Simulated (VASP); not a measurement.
# LiBe (Pm-3m) in VASP: further runs, part 2 of 2

VASP 6.6.1.

### 4 Single point, PBEsol

INCAR reads:

```
SYSTEM = LiBe
PREC     = Accurate       ! precision mode
ENCUT    = 520            ! plane-wave cutoff, eV
EDIFF    = 1E-6           ! SCF threshold, eV
ISMEAR   = -1             ! smearing method
SIGMA    = 0.05           ! smearing width, eV
LREAL    = .False.        ! projectors in reciprocal space
LASPH    = .True.         ! aspherical terms in the spheres
NELM     = 60             ! most SCF steps
ALGO     = Normal         ! electronic algorithm
ISIF     = 2              ! what is computed and relaxed
LWAVE    = .False.        ! write WAVECAR
LCHARG   = .True.         ! write CHGCAR
GGA      = PS             ! functional
LELF     = .True.         ! ELF
LVHAR    = .True.       
NBANDS   = 10             ! bands
```

KPOINTS reads:

```
Automatic mesh
0
Gamma
  9 9 9
  0 0 0
```

POSCAR reads:

```
LiBe
1.0
    2.8111530000      0.0000000000      0.0000000000
    0.0000000000      2.8111530000      0.0000000000
    0.0000000000      0.0000000000      2.8111530000
Be Li
1 1
Direct
    0.5000000000      0.5000000000      0.5000000000
    0.0000000000      0.0000000000      0.0000000000
```

Potentials or basis: VASP PAW PBE potentials, release 64 (Be, Li_sv).

Command:

```bash
$ cat potpaw_PBE.64/Be/POTCAR potpaw_PBE.64/Li_sv/POTCAR > POTCAR
$ mpirun -np 1 vasp_std > vasp.out
```

OUTCAR:

```text
SYSTEM = LiBe
   PREC = Accurate
   ENCUT = 520
   EDIFF = 1E-6
   ISMEAR = -1
   LREAL = .False.
   LASPH = .True.
   NELM = 60
   ISIF = 2
   GGA = PS

 ion  position               nearest neighbor table
   1  0.500  0.500  0.500-   2 2.43   2 2.43   2 2.43   2 2.43   2 2.43   2 2.43   2 2.43   2 2.43

   2  0.000  0.000  0.000-   1 2.43   1 2.43   1 2.43   1 2.43   1 2.43   1 2.43   1 2.43   1 2.43

  LATTYP: Found a simple cubic cell.
 ALAT       =     2.8111530000

  Lattice vectors:

 A1 = (   2.8111530000,   0.0000000000,   0.0000000000)
 A2 = (   0.0000000000,   2.8111530000,   0.0000000000)
 A3 = (   0.0000000000,   0.0000000000,   2.8111530000)

Analysis of symmetry for initial positions (statically):
=====================================================================
 Subroutine PRICEL returns:
 Original cell was already a primitive cell.

 Routine SETGRP: Setting up the symmetry group for a
 simple cubic supercell.

 Subroutine GETGRP returns: Found 48 space group operations
 (whereof 48 operations were pure point group operations)
 out of a pool of 48 trial point group operations.

The static configuration has the point symmetry O_h .

Analysis of symmetry for dynamics (positions and initial velocities):
=====================================================================
 Subroutine PRICEL returns:
 Original cell was already a primitive cell.

 Routine SETGRP: Setting up the symmetry group for a
 simple cubic supercell.

 Subroutine GETGRP returns: Found 48 space group operations
 (whereof 48 operations were pure point group operations)
 out of a pool of 48 trial point group operations.

The dynamic configuration has the point symmetry O_h .

 Subroutine INISYM returns: Found 48 space group operations
 (whereof 48 operations are pure point group operations),
 and found     1 'primitive' translations

[... 115 lines left out ...]
  volume/ion in A,a.u.               =      11.11        74.96
  Fermi-wavevector in a.u.,A,eV,Ry     =   0.995819  1.881825 13.492288  0.991655
  Thomas-Fermi vector in A             =   2.127865
   LORBIT       =      0    0 simple, 1 ext, 2 COOP (PROOUT), +10 PAW based schemes
   GGA     = PS    functional components
   LHFCALC =     F    Hartree Fock is set to
   AEXX    =    0.0000 exact exchange contribution
   IVDW    =     0    specifies the selected vdW correction
   LEPSILON=     F    determine dielectric tensor
   LRPA    =     F    only Hartree local field effects (RPA)
 non-spin polarized calculation
  energy-cutoff  :      520.00
  volume of cell :       22.22
 maximum number of plane-waves:       619
 NGX is ok and might be reduce to    24
   NGX = 11   NGY = 11   NGZ = 11

 number of electron       5.0000006 magnetization

 Free energy of the ion-electron system (eV)
  ---------------------------------------------------
  ext. energy  EPLUGINS =         0.00000000
  ---------------------------------------------------
  free energy    TOTEN  =        -5.19599007 eV

  energy without entropy =       -5.18636305  energy(sigma->0) =       -5.19117656

 E-fermi :   2.9423     XC(G=0):  -9.1532

 val. band max:        2.9412861291   @ k =   0.3333   0.1111   0.1111
 cond. band min:       2.9756890944   @ k =   0.4444   0.4444   0.3333
 fundamental gap:      0.0344029652
 Fermi energy:         2.9422839221

 k-point     1 :       0.0000    0.0000    0.0000
  band No.  band energies     occupation
      1     -41.1362      2.00000
      2      -3.5967      2.00000
      3       9.0689      0.00000
      4       9.0689      0.00000
      5       9.0689      0.00000
      6      13.6009      0.00000
      7      13.6009      0.00000
      8      21.6383      0.00000
      9      22.5495      0.00000
     10      22.5495      0.00000
[... 287 lines left out ...]
 k-point    24 :       0.4444    0.3333    0.1111
  band No.  band energies     occupation
      1     -41.0989      2.00000
      2       0.4706      2.00000
      3       1.9986      2.00000
      4       6.2061      0.00000
      5      10.1289      0.00000
      6      12.1647      0.00000
      7      16.2317      0.00000
      8      17.5332      0.00000
      9      19.4626      0.00000
     10      24.1314      0.00000

 [... further k-points ...]
[... 5 lines left out ...]
  --------------------------------------------------------------------------------------
  -------------------------------------------------------------------------------------
  Total       -0.0318097     -0.0318097     -0.0318097     -0.0000000     -0.0000000      0.0000000
  in kB       -2.2941218     -2.2941218     -2.2941218     -0.0000000     -0.0000000      0.0000000
  external PRESSURE =      -2.2941218 kB  Pullay stress =       0.0000000 kB

 VOLUME and BASIS-vectors are now :
 -----------------------------------------------------------------------------
  energy-cutoff  :      520.00
  volume of cell :       22.22
      direct lattice vectors                 reciprocal lattice vectors
     2.811153000  0.000000000  0.000000000     0.355725925  0.000000000  0.000000000
     0.000000000  2.811153000  0.000000000     0.000000000  0.355725925  0.000000000
     0.000000000  0.000000000  2.811153000     0.000000000  0.000000000  0.355725925

 POSITION                                       TOTAL-FORCE (eV/Angst)
 -----------------------------------------------------------------------------------
      1.40558      1.40558      1.40558         0.000000      0.000000      0.000000
      0.00000      0.00000      0.00000         0.000000      0.000000      0.000000
 -----------------------------------------------------------------------------------
    total drift:                               -0.000000      0.000000      0.000000

  FREE ENERGIE OF THE ION-ELECTRON SYSTEM (eV)
  ---------------------------------------------------
  free  energy   TOTEN  =        -5.1959900703 eV

  energy  without entropy=       -5.1863630549  energy(sigma->0) =       -5.19117656
```

OSZICAR:

```text
N       E                     dE             d eps       ncg     rms          rms(c)
DAV:   1     0.162771405378E+01    0.16277E+01   -0.15875E+03   700   0.411E+02
DAV:   2    -0.499628166955E+01   -0.66240E+01   -0.62775E+01   976   0.667E+01
DAV:   3    -0.519239666913E+01   -0.19611E+00   -0.19012E+00   934   0.824E+00
DAV:   4    -0.519493821662E+01   -0.25415E-02   -0.25398E-02  1000   0.946E-01
DAV:   5    -0.519495294902E+01   -0.14732E-04   -0.14731E-04   904   0.613E-02    0.635E-01
DAV:   6    -0.519452484761E+01    0.42810E-03   -0.21711E-03   846   0.294E-01    0.389E-01
DAV:   7    -0.519597520827E+01   -0.14504E-02   -0.78606E-03   754   0.566E-01    0.602E-02
DAV:   8    -0.519598882894E+01   -0.13621E-04   -0.16339E-04   860   0.106E-01    0.882E-03
DAV:   9    -0.519598974750E+01   -0.91855E-06   -0.18646E-05   894   0.402E-02    0.272E-03
DAV:  10    -0.519599007028E+01   -0.32279E-06   -0.12347E-06   954   0.853E-03
   1 F= -.51959901E+01 E0= -.51911766E+01  d E =-.962702E-02
```

stdout:

```text
POSCAR found type information on POSCAR BeLi
 POSCAR found :  2 types and       2 ions
 scaLAPACK will be used
 -----------------------------------------------------------------------------
|                                                                             |
|                                                                             |
|     You enforced a specific xc type in the INCAR file but a different       |
|     I HOPE YOU KNOW WHAT YOU ARE DOING!                                     |
|                                                                             |
 -----------------------------------------------------------------------------

 LDA part: xc-table for (Slater+PW92), standard interpolation
 POSCAR, INCAR and KPOINTS ok, starting setup
 FFT: planning ... GRIDC
 FFT: planning ... GRID_SOFT
 FFT: planning ... GRID
 WAVECAR not read
 entering main loop
```

It took 8 s on 1 thread of Intel Xeon 8259CL, shared host; peak memory 0.13 GiB.

Results:

```yaml
Free_energy: -5.1960 eV
Band_gap_on_the_k_mesh: none (metal or under the smearing width)
```

Levels at points of the mesh, in eV from the Fermi level:
| k point | band 1 | band 2 | band 3 | band 4 | band 5 |
| --- | --- | --- | --- | --- | --- |
| (0.00, 0.00, 0.00) | -44.08 | -6.54 | 6.13 | 6.13 | 6.13 |

Caveat: the cutoff is under 1.25 times the usual one of these potentials, so pressure, stress and relaxed cells hold a basis-set (Pulay) error; the PAW data sets were made with another functional, which shifts forces and pressure a little.

### 5 The runs side by side

| task | level | potentials or basis | cell | cutoff (eV) | target pressure | gap on the mesh (eV) |
| --- | --- | --- | --- | --- | --- | --- |
| relaxation of cell and atoms | PBE | VASP PAW PBE potentials, release 64 (Be, Li_sv) | relaxed to 30 GPa | 600 | 30 GPa | none |
| single point | LDA | VASP PAW LDA potentials, release 64 (Be, Li_sv) | as given | 520 | - | none |
| single point | PBEsol | VASP PAW PBE potentials, release 64 (Be, Li_sv) | as given | 520 | - | none |

Alike in all rows: no spin polarisation; k mesh 9 × 9 × 9; smearing fermi-dirac 0.05 eV.

Caveats: the cutoff is under 1.25 times the usual one of these potentials, so pressure, stress and relaxed cells hold a basis-set (Pulay) error; the cell is relaxed towards a set pressure, so the enthalpy falls and the energy may rise (some runs); the PAW data sets were made with another functional, which shifts forces and pressure a little (some runs).

Absolute energies hang on the potentials; compare differences alone.
